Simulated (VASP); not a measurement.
# Ti2CuSb3 (P-4m2) in VASP: single point with PBEsol

Aim: the single point of Ti2CuSb3 with PBEsol.

Program: VASP 6.6.1. These are calculated values, not measurements. Logs are shortened: lines on timing, memory, paths and dates and some standing lists are left out, and cuts for length are marked.

## (1) The cell of the first run

Symmetry: P-4m2, No. 115, tetragonal system. Conventional cell: a = 3.899 Å, b = 3.899 Å, c = 8.498 Å, α = 90.00°, β = 90.00°, γ = 90.00°. Ti (site symmetry 2mm) has 7 Sb at 2.91 to 3.10 Å and 2 Cu at 2.96 Å and 4 Ti at 3.90 Å within 3.9 Å. Within 3.9 Å of Cu (site symmetry -4m2) lie 8 Sb at 2.76 to 3.72 Å and 4 Ti at 2.96 Å and 4 Cu at 3.90 Å. Sb (site symmetry 2mm) has 5 Ti at 2.91 to 3.10 Å and 10 Sb at 3.51 to 3.90 Å and 2 Cu at 3.72 Å within 3.9 Å. Sb (site symmetry -4m2) has 4 Cu at 2.76 Å and 4 Ti at 2.96 Å and 8 Sb at 3.72 to 3.90 Å within 3.9 Å.

## (2) Single point, PBEsol (equal strain along all axes, cell held: +4.0 %, then relaxed in part)

INCAR reads:

```
SYSTEM = Ti2CuSb3
PREC = Accurate
ENCUT = 820
EDIFF = 1E-6
ISMEAR = 0
SIGMA = 0.1
LREAL = .False.
LASPH = .True.
NELM = 120
ALGO = Normal
ISIF = 2
LWAVE = .False.
LCHARG = .True.
GGA = PS
LELF = .True.
LVHAR = .True.
NBANDS = 53
GGA_COMPAT = .False.
```

KPOINTS reads:

```
Automatic mesh
0
Gamma
  10 10 6
  0 0 0
```

POSCAR reads:

```
Ti2CuSb3
1.0
    3.8986702400      0.0000000000      0.0000000000
    0.0000000000      3.8986702400      0.0000000000
    0.0000000000      0.0000000000      8.4982851504
Ti Cu Sb
2 1 3
Direct
    0.0000000000      0.5000000000      0.7371639644
    0.5000000000      0.0000000000      0.2628360356
    0.0000000000      0.0000000000      0.0000000000
    0.0000000000      0.5000000000      0.3722036376
    0.5000000000      0.0000000000      0.6277963624
    0.5000000000      0.5000000000      0.0000000000
```

Potentials or basis: VASP PAW PBE potentials, release 64 (Ti_sv, Cu_sv_GW, Sb_d_GW).

Started as:

```
$ cat potpaw_PBE.64/Ti_sv/POTCAR potpaw_PBE.64/Cu_sv_GW/POTCAR potpaw_PBE.64/Sb_d_GW/POTCAR > POTCAR
$ mpirun -np 1 vasp_std > vasp.out
```

OUTCAR:

```text
SYSTEM = Ti2CuSb3
   PREC = Accurate
   ENCUT = 820
   EDIFF = 1E-6
   ISMEAR = 0
   LREAL = .False.
   LASPH = .True.
   NELM = 120
   ISIF = 2
   GGA = PS

 ion  position               nearest neighbor table
   1  0.000  0.500  0.737-   5 2.91   5 2.91   5 2.91   5 2.91   6 2.96   6 2.96   4 3.10
   2  0.500  0.000  0.263-   4 2.91   4 2.91   4 2.91   4 2.91   6 2.96   6 2.96   5 3.10
   3  0.000  0.000  0.000-   6 2.76   6 2.76   6 2.76   6 2.76
   4  0.000  0.500  0.372-   2 2.91   2 2.91   2 2.91   2 2.91   1 3.10
   5  0.500  0.000  0.628-   1 2.91   1 2.91   1 2.91   1 2.91   2 3.10
   6  0.500  0.500  0.000-   3 2.76   3 2.76   3 2.76   3 2.76   2 2.96   1 2.96   1 2.96   2 2.96

  LATTYP: Found a simple tetragonal cell.
 ALAT       =     3.8986702400
 C/A-ratio  =     2.1797907048

  Lattice vectors:

 A1 = (   3.8986702400,   0.0000000000,   0.0000000000)
 A2 = (   0.0000000000,   3.8986702400,   0.0000000000)
 A3 = (   0.0000000000,   0.0000000000,   8.4982851504)

Analysis of symmetry for initial positions (statically):
=====================================================================
 Subroutine PRICEL returns:
 Original cell was already a primitive cell.

 Routine SETGRP: Setting up the symmetry group for a
 simple tetragonal supercell.

 Subroutine GETGRP returns: Found  8 space group operations
 (whereof  8 operations were pure point group operations)
 out of a pool of 16 trial point group operations.

The static configuration has the point symmetry D_2d.

Analysis of symmetry for dynamics (positions and initial velocities):
=====================================================================
 Subroutine PRICEL returns:
 Original cell was already a primitive cell.

 Routine SETGRP: Setting up the symmetry group for a
 simple tetragonal supercell.

 Subroutine GETGRP returns: Found  8 space group operations
 (whereof  8 operations were pure point group operations)
 out of a pool of 16 trial point group operations.

The dynamic configuration has the point symmetry D_2d.

 Subroutine INISYM returns: Found  8 space group operations
 (whereof  8 operations are pure point group operations),
 and found     1 'primitive' translations

----------------------------------------------------------------------------------------

                                     Primitive cell

  volume of cell :     129.1708

  direct lattice vectors                    reciprocal lattice vectors
     3.898670240  0.000000000  0.000000000     0.256497713  0.000000000  0.000000000
     0.000000000  3.898670240  0.000000000     0.000000000  0.256497713  0.000000000
     0.000000000  0.000000000  8.498285150     0.000000000  0.000000000  0.117670799

  length of vectors
     3.898670240  3.898670240  8.498285150     0.256497713  0.256497713  0.117670799

  position of ions in fractional coordinates (direct lattice)
     0.000000000  0.500000000  0.737163964
     0.500000000  0.000000000  0.262836036
     0.000000000  0.000000000  0.000000000
     0.000000000  0.500000000  0.372203638
     0.500000000  0.000000000  0.627796362
     0.500000000  0.500000000  0.000000000

  ion indices of the primitive-cell ions
   primitive index   ion index
                 1           1
                 2           2
                 3           3
                 4           4
                 5           5
                 6           6

----------------------------------------------------------------------------------------

 KPOINTS: Automatic mesh

Automatic generation of k-mesh.
 Grid dimensions read from file:
 generate k-points for:   10   10    6

 Generating k-lattice:

  Cartesian coordinates                     Fractional coordinates (reciprocal lattice)
     0.025649771  0.000000000  0.000000000     0.100000000  0.000000000  0.000000000
     0.000000000  0.025649771  0.000000000     0.000000000  0.100000000  0.000000000
     0.000000000  0.000000000  0.019611800     0.000000000  0.000000000  0.166666667

  Length of vectors
     0.025649771  0.025649771  0.019611800

  Shift w.r.t. Gamma in fractional coordinates (k-lattice)
     0.000000000  0.000000000  0.000000000

 Subroutine IBZKPT returns following result:
 ===========================================

 Found     84 irreducible k-points:

 Following reciprocal coordinates:
            Coordinates               Weight
  0.000000  0.000000  0.000000      1.000000
  0.100000  0.000000  0.000000      4.000000
  0.200000  0.000000  0.000000      4.000000
  0.300000  0.000000  0.000000      4.000000
  0.400000  0.000000  0.000000      4.000000
  0.500000  0.000000  0.000000      2.000000
[... 16 lines left out ...]
  0.100000  0.000000  0.166667      8.000000
  0.200000  0.000000  0.166667      8.000000
 [... further k-points ...]
   k-points           NKPTS =     84   k-points in BZ     NKDIM =     84   number of bands    NBANDS=     53
   number of dos      NEDOS =    301   number of ions     NIONS =      6
   total plane-waves  NPLWV = 103680
   dimension x,y,z NGX =    36 NGY =   36 NGZ =   80
   dimension x,y,z NGXF=    72 NGYF=   72 NGZF=  160
   ions per type =               2   1   3
   NGX,Y,Z   is equivalent  to a cutoff of  15.35, 15.35, 15.65 a.u.
   NGXF,Y,Z  is equivalent  to a cutoff of  30.70, 30.70, 31.30 a.u.
 SYSTEM =  Ti2CuSb3
   PREC   = accura    normal or accurate (medium, high low for compatibility)
   ISTART =      0    job   : 0-new  1-cont  2-samecut
   ICHARG =      2    charge: 1-file 2-atom 10-const
   ISPIN  =      1    spin polarized calculation?
   LNONCOLLINEAR =      F non collinear calculations
   LSORBIT =      F    spin-orbit coupling
   LASPH  =      T    aspherical Exc in radial PAW
   ENCUT  =  820.0 eV  60.27 Ry    7.76 a.u.   9.10  9.10 19.84*2*pi/ulx,y,z
   NELM   =    120;   NELMIN=  2; NELMDL= -5     # of ELM steps
   EDIFF  = 0.1E-05   stopping-criterion for ELM
   LREAL  =      F    real-space projection
   EDIFFG = 0.1E-04   stopping-criterion for IOM
   NSW    =      0    number of steps for IOM
   IBRION =     -1    ionic relax: 0-MD 1-quasi-New 2-CG
   NFREE  =      0    steps in history (QN), initial steepest desc. (CG)
   ISIF   =      2    stress and relaxation
   ISYM   =      2    0-nonsym 1-usesym 2-fastsym
   POTIM  = 0.5000    time-step for ionic-motion
   TEBEG  =    0.0;   TEEND  =   0.0 temperature during run
   PSTRESS=    0.0 pullay stress
   NELECT =      88.0000    total number of electrons
   NUPDOWN=      -1.0000    fix difference up-down
   EMIN   =  10.00;   EMAX   =-10.00  energy-range for DOS
   EFERMI =   0.00;   METHOD = LEGACY
   ISMEAR =     0;   SIGMA  =   0.10  broadening in eV -4-tet -1-fermi 0-gaus
   EFERMI_NEDOS =   21; number of points for ismear=-14 and -15
   IALGO  =     38    algorithm
   IMIX   =      4    mixing-type and parameters
     AMIX     =   0.40;   BMIX     =  1.00
     AMIX_MAG =   1.60;   BMIX_MAG =  1.00
  volume/ion in A,a.u.               =      21.53       145.28
  Fermi-wavevector in a.u.,A,eV,Ry     =   1.440503  2.722157 28.232770  2.075050
  Thomas-Fermi vector in A             =   2.559240
   LORBIT       =      0    0 simple, 1 ext, 2 COOP (PROOUT), +10 PAW based schemes
   GGA     = PS    functional components
   LHFCALC =     F    Hartree Fock is set to
   AEXX    =    0.0000 exact exchange contribution
   IVDW    =     0    specifies the selected vdW correction
   LEPSILON=     F    determine dielectric tensor
   LRPA    =     F    only Hartree local field effects (RPA)
 non-spin polarized calculation
 Gauss-broadening in eV      SIGMA  =   0.10
  energy-cutoff  :      820.00
  volume of cell :      129.17
 maximum number of plane-waves:      6912
   NGX = 19   NGY = 19   NGZ = 39

 number of electron      88.0000018 magnetization

 Free energy of the ion-electron system (eV)
  ---------------------------------------------------
  ext. energy  EPLUGINS =         0.00000000
  ---------------------------------------------------
  free energy    TOTEN  =       -36.47768808 eV

  energy without entropy =      -36.45137195  energy(sigma->0) =      -36.46453002

 E-fermi :   6.4317     XC(G=0): -11.1753

 val. band max:        6.4310072082   @ k =   0.5000   0.5000   0.3333
 cond. band min:       6.4410035111   @ k =   0.2000   0.0000   0.0000
 fundamental gap:      0.0099963029
 Fermi energy:         6.4316753377

 k-point     1 :       0.0000    0.0000    0.0000
  band No.  band energies     occupation
      1    -105.7200      2.00000
      2     -63.2664      2.00000
      3     -63.2664      2.00000
      4     -63.2213      2.00000
      5     -50.5498      2.00000
      6     -50.5497      2.00000
[... 45 lines left out ...]
     52       8.5100      0.00000
     53       9.6456      0.00000

 k-point     2 :       0.1000    0.0000    0.0000
  band No.  band energies     occupation
      1    -105.7200      2.00000
      2     -63.2664      2.00000
      3     -63.2664      2.00000
      4     -63.2213      2.00000
      5     -50.5497      2.00000
      6     -50.5496      2.00000
[... 45 lines left out ...]
     52       8.8566      0.00000
     53       9.5993      0.00000

 k-point     3 :       0.2000    0.0000    0.0000
  band No.  band energies     occupation
      1    -105.7200      2.00000
      2     -63.2665      2.00000
      3     -63.2664      2.00000
      4     -63.2213      2.00000
      5     -50.5495      2.00000
      6     -50.5494      2.00000
[... 45 lines left out ...]
     52       9.5310      0.00000
     53       9.7007      0.00000
[... 1065 lines left out ...]
 k-point    23 :       0.1000    0.0000    0.1667
  band No.  band energies     occupation
      1    -105.7200      2.00000
      2     -63.2664      2.00000
      3     -63.2664      2.00000
      4     -63.2213      2.00000
      5     -50.5497      2.00000
      6     -50.5496      2.00000
[... 45 lines left out ...]
     52       8.8112      0.00000
     53       9.6453      0.00000

 k-point    24 :       0.2000    0.0000    0.1667
  band No.  band energies     occupation
      1    -105.7200      2.00000
      2     -63.2665      2.00000
      3     -63.2664      2.00000
      4     -63.2213      2.00000
      5     -50.5495      2.00000
      6     -50.5494      2.00000
[... 45 lines left out ...]
     52       9.2641      0.00000
     53       9.9375      0.00000

 [... further k-points ...]

------------------------ aborting loop because EDIFF is reached ----------------------------------------

  FORCE on cell =-STRESS in cart. coord.  units (eV):
  Direction    XX          YY          ZZ          XY          YZ          ZX
  --------------------------------------------------------------------------------------
  -------------------------------------------------------------------------------------
  Total       -7.8441217     -7.8441217     -7.5254631      0.0000000      0.0000000      0.0000000
  in kB      -97.2950175    -97.2950175    -93.3425169      0.0000000      0.0000000      0.0000000
  external PRESSURE =     -95.9775173 kB  Pullay stress =       0.0000000 kB

 VOLUME and BASIS-vectors are now :
 -----------------------------------------------------------------------------
  energy-cutoff  :      820.00
  volume of cell :      129.17
      direct lattice vectors                 reciprocal lattice vectors
     3.898670240  0.000000000  0.000000000     0.256497713  0.000000000  0.000000000
     0.000000000  3.898670240  0.000000000     0.000000000  0.256497713  0.000000000
     0.000000000  0.000000000  8.498285150     0.000000000  0.000000000  0.117670799

 POSITION                                       TOTAL-FORCE (eV/Angst)
 -----------------------------------------------------------------------------------
      0.00000      1.94934      6.26463         0.000000     -0.000000     -0.000192
      1.94934      0.00000      2.23366         0.000000     -0.000000      0.000192
      0.00000      0.00000      0.00000         0.000000     -0.000000      0.000000
      0.00000      1.94934      3.16309         0.000000     -0.000000      0.004876
      1.94934      0.00000      5.33519         0.000000     -0.000000     -0.004876
      1.94934      1.94934      0.00000        -0.000000      0.000000      0.000000
 -----------------------------------------------------------------------------------
    total drift:                                0.000000      0.000000      0.000000

  FREE ENERGIE OF THE ION-ELECTRON SYSTEM (eV)
  ---------------------------------------------------
  free  energy   TOTEN  =       -36.4776880786 eV

  energy  without entropy=      -36.4513719535  energy(sigma->0) =      -36.46453002
```

Run time: 36 min. Hardware: 1 thread of Intel Xeon Platinum 8488C (Sapphire Rapids), shared host; peak memory 1.2 GiB.

Results:

```
Free energy            : -36.4777 eV
Pressure               : -9.6 GPa
Largest force          : 0.005 eV/Å
Band gap on the k mesh : zero (bands 44 and 45 overlap by 1.82 eV)
```

Forces on the atoms (eV/Å):
```
Ti   0.000  0.000  0.000
Ti   0.000  0.000  0.000
Cu   0.000  0.000  0.000
Sb   0.000  0.000  0.005
Sb   0.000  0.000 -0.005
Sb   0.000  0.000  0.000
```

Stress tensor (GPa, compression positive):
```
-9.73  0.00  0.00
 0.00 -9.73  0.00
 0.00  0.00 -9.33
```

Caveat: the cell differs from its parent crystal (equal strain along all axes, cell held: +4.0 %, then relaxed in part); the cell stands under tension; the PAW data sets were made with another functional, which shifts forces and pressure a little; spin-orbit coupling is left out, which moves the levels of the heavy elements.
